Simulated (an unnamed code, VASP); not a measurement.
# HfO2 in two plane-wave programs, part 3 of 3

Aim: how closely do two programs agree when they are given the same cell, functional and k mesh? The cell is taken from a series of runs on this material, whose earlier steps may have relaxed, scaled, displaced or heated it; both programs get it as it stands.

VASP 6.6.1 and the unnamed code.

So far: Starting point; the unnamed code: zone-centre phonons, PBEsol, pair 1; VASP: zone-centre phonons, PBEsol, pair 1; Differences.

### 5. VASP: zone-centre phonons, PBEsol, pair 2

Level of this step: PBEsol; plane waves and PAW (O, Hf_pv) (VASP).

Second derivatives magnify differences that forces hide, and they need a tight electronic threshold. The cell compared in this pair holds 31.82 Å³, against 31.73 Å³ for the pair before.

Contents of INCAR:

```
SYSTEM = HfO2
PREC = Accurate
ENCUT = 600
EDIFF = 1E-08
NELM = 120
ISMEAR = 0
SIGMA = 0.01
LREAL = .FALSE.
ALGO = Normal
GGA = PS
NBANDS = 17
LASPH = .TRUE.
LORBIT = 11
LWAVE = .FALSE.
LCHARG = .FALSE.
ISIF = 2
IBRION = 8
GGA_COMPAT = .FALSE.
EFERMI = MIDGAP
KPAR = 2
```

Contents of POSCAR:

```
HfO2
1.0
   -0.0627476534      2.5093344723      2.5284976517
    2.5093344723     -0.0627476534      2.5284976517
    2.4465868189      2.4465868189      0.0000000000
O Hf
2 1
Direct
    0.2541028976      0.2541028976      0.2458971024
    0.7458971024      0.7458971024      0.7541028976
    0.0000000000      0.0000000000      0.0000000000
```

Contents of KPOINTS:

```
Automatic mesh
0
Gamma
8 8 8
0 0 0
```

PAW data sets: O and Hf_pv (PBE family, release 64).

Launch:

```sh
mpirun -np 2 vasp_std
```

Numbers of over 12 decimals in the logs are rounded to 6 here.

The log of the run:

```text
[banner, memory and clock lines left out]
running    2 mpi-ranks, on    1 nodes
[...]
[... a notice as in an earlier step ...]

 LDA part: xc-table for (Slater+PW92), standard interpolation
 POSCAR, INCAR and KPOINTS ok, starting setup
[...]
entering main loop
       N       E                     dE             d eps       ncg     rms          rms(c)
DAV:   1     0.100476803544E+03    0.10048E+03   -0.13842E+04  3230   0.144E+03
DAV:   2    -0.325834675578E+02   -0.13306E+03   -0.12872E+03  4187   0.314E+02
DAV:   3    -0.368060292711E+02   -0.42226E+01   -0.42117E+01  3790   0.503E+01
DAV:   4    -0.368313504961E+02   -0.25321E-01   -0.25315E-01  4178   0.425E+00
[...]
DAV:  13    -0.316211770505E+02   -0.43761E-06   -0.70858E-07  4093   0.724E-03    0.760E-03
DAV:  14    -0.316211771184E+02   -0.67980E-07   -0.44447E-08  3697   0.168E-03    0.524E-04
DAV:  15    -0.316211771147E+02    0.37389E-08   -0.55125E-09  2425   0.558E-04
   1 F= -.31621177E+02 E0= -.31621177E+02  d E =0.000000E+00
[...]
RMM:  13    -0.223975935269E+00   -0.14672E-07   -0.39268E-07 10775   0.260E-05    0.259E-05
RMM:  14    -0.223975938687E+00   -0.34174E-08   -0.19970E-07  8892   0.195E-05    0.544E-06
RMM:  15    -0.223975938703E+00   -0.15941E-10   -0.93191E-08  7766   0.169E-05    0.225E-06
 first order change of Fermi-energy  -0.24593E-03
 force on displaced ion       3 direction 1 :  -5.769  -1.300   0.000
 Linear response progress:
  Degree of freedom:   4/  4
       N       E                     dE             d eps       ncg     rms          rms(c)
RMM:   1    -0.232860484166E+00   -0.23286E+00    0.22240E+00  3991   0.969E+00
RMM:   2    -0.225734731669E+00    0.71258E-02   -0.28916E-02  4858   0.116E+00    0.834E-01
RMM:   3    -0.224861078166E+00    0.87365E-03   -0.10195E-03  5874   0.160E-01    0.442E-01
RMM:   4    -0.224166543074E+00    0.69454E-03   -0.12202E-04  6283   0.682E-02    0.197E-01
[...]
RMM:  14    -0.223794187567E+00   -0.16167E-08   -0.25531E-07  6211   0.200E-05    0.909E-06
RMM:  15    -0.223794191325E+00   -0.37585E-08   -0.14203E-07  4982   0.162E-05    0.428E-06
RMM:  16    -0.223794190647E+00    0.67838E-09   -0.72431E-08  4356   0.144E-05    0.345E-06
 first order change of Fermi-energy   0.44456E-05
 force on displaced ion       3 direction 3 :  -0.000  -0.000  -5.907
 Linear response finished
```

OUTCAR, selected parts (step 5):

```text
  Total       -0.0900731     -0.0900731     -0.8288225      0.7048429      0.0000000      0.0000000
  in kB       -4.5348992     -4.5348992    -41.7286291     35.4866410      0.0000000      0.0000000
  external PRESSURE =     -16.9328092 kB  Pullay stress =       0.0000000 kB

 POSITION                                       TOTAL-FORCE (eV/Angst)
 -----------------------------------------------------------------------------------
      1.22329      1.22329      1.28500         0.000000      0.000000     -0.026018
      3.66988      3.66988      3.77200        -0.000000     -0.000000      0.026018
      0.00000      0.00000      0.00000         0.000000     -0.000000      0.000000
 -----------------------------------------------------------------------------------
    total drift:                                0.000000      0.000000      0.000000

[... 1 part as in an earlier step ...]

[... 1 further part left out ...]
```

### 6. The unnamed code: zone-centre phonons, PBEsol, pair 2

The same cell, functional and mesh now go to the unnamed code, which takes its cutoff from its data sets.

The cell is taken from a series of runs on this material, whose earlier steps may have relaxed, scaled, displaced or heated it; both programs get it as it stands.

Contents of input.yaml:

```yaml
crystal:
  lattice:
    - [-0.0627476534, 2.5093344723, 2.5284976517]
    - [2.5093344723, -0.0627476534, 2.5284976517]
    - [2.4465868189, 2.4465868189, 0.0]
  atoms:
    - { symbol: O, position: [0.2541028976, 0.2541028976, 0.2458971024] }
    - { symbol: O, position: [0.7458971024, 0.7458971024, 0.7541028976] }
    - { symbol: Hf, position: [0.0, 0.0, 0.0] }
kpoints:
  mp_grid: { grid: [8, 8, 8] }
hamiltonian:
  xc: pbesol
  pseudopotentials: { kind: paw, paw: { folder: soft_1 }, xc_functional: pbe }
scf:
  occupations: { method: fixed }
output:
  eigenvalues: true
phonons:
  method: dfpt
```

Launch:

```sh
dft run input.yaml --threads 4 --pin off --max-ram 10240MiB --backend cpu --events-out ev --progress --plain --runs-dir out
```

The log of the run:

```text
[...]
Crystal: 3 atoms, lattice volume = 31.823 Å³
Basis set: ecut = 420 eV, 611 PW (Γ), exchange–correlation on 48×48×48 points (8 copies of the dense FFT grid, shifted against one another)
Bands: 23, of which v1, the nominal top of the filled ones, is band 19 counted from 1 (18 counted from 0)
Symmetry: 8 space group operations
k-points: 150 of 512 (irreducible under 2 space group operations, time reversal used)
[...]
k-point 2: bands = [... 15 lower, 11.1129, 13.0275, 13.6242, 13.6253, 19.6998, 19.8320, 22.1563, 24.7823]
  k-point 149: bands = [... 15 lower, 11.7498, 13.2790, 13.7468, 15.0790, 18.8349, 20.6848, 21.8245, 23.0910]
[...]
ASR residual: 2.872e-5 → 0.000e0 eV/Å²; symmetrization residual: 1.700e-7 eV/Å²
  ASR residual per site (eV/Å²): 2.87e-5 2.87e-5 9.76e-6
  Γ frequencies (cm⁻¹): 0.00 0.00 0.00 215.87 247.26 269.63 581.77 586.20 595.29
[...]
[key lines of the parts left out:]
SCF converged after 10 iterations
Free energy (F): -16725.828962 eV
Fermi energy:    15.150301 eV
```

It took 12 s on 4 threads of Arm Neoverse V2, shared host; peak memory 0.67 GiB.

### 7. Differences

What differs besides the data sets and the points named for the pairs above, as far as they apply: the data sets hold 38 valence electrons in the unnamed code (on its PAW soft_1 files) and 22 in VASP. Total energies have different zeros and are not compared.

Both answers:

```tsv
quantity	unnamed code	VASP	difference
optical mode 1 (cm⁻¹)	215.9	211.4	+2.10 %
optical mode 2 (cm⁻¹)	247.3	243.3	+1.62 %
optical mode 3 (cm⁻¹)	269.6	266.4	+1.20 %
optical mode 4 (cm⁻¹)	581.8	578.5	+0.56 %
optical mode 5 (cm⁻¹)	586.2	583.0	+0.55 %
optical mode 6 (cm⁻¹)	595.3	592.7	+0.44 %
```

Modes are paired by rising frequency, not by their patterns, so a pair may set unlike modes beside each other; they are those without the splitting of longitudinal modes.

### 8. What came out

| Item | Value |
| --- | --- |
| r.m.s. difference of the optical zone-centre modes, each program's sorted by frequency (zone-centre phonons, PBEsol, pair 1) | 3.4 cm⁻¹ |
| difference in optical mode 1 (zone-centre phonons, PBEsol, pair 1) | +2.2 % |
| r.m.s. difference of the optical zone-centre modes, each program's sorted by frequency (zone-centre phonons, PBEsol, pair 2) | 3.5 cm⁻¹ |
| difference in optical mode 1 (zone-centre phonons, PBEsol, pair 2) | +2.1 % |

In words: The r.m.s. difference of the optical zone-centre modes, each program's sorted by frequency is 3.4 cm⁻¹ (zone-centre phonons, PBEsol, pair 1). The data sets hold unlike numbers of valence electrons (38 in the unnamed code and 22 in VASP), so part of the differences may come from the potentials. Among the rows given in per cent, the largest difference of the zone-centre phonons, PBEsol, pair 1 pair is in optical mode 1, +2.2 %. Among the rows given in per cent, the largest difference of the zone-centre phonons, PBEsol, pair 2 pair is in optical mode 1, +2.1 %. Such differences can come from data sets, numerical settings and the points named under the comparisons, not from the functional's error against experiment.

[Lines on the potential files, build, host, timing and source positions are cut from VASP's logs without a mark.]

[Logs are printed without paths, hosts, clocks, repeated set-up lines and the standing remarks that a program may print on its own settings, such as how far it seeks lower states.]

[Hosts, paths, dates, database ids (printed as entryN), source tags and the programs' standing remarks are cut or masked in the printed files.]

[VASP runs that did not converge can be left out without a line of their own.]
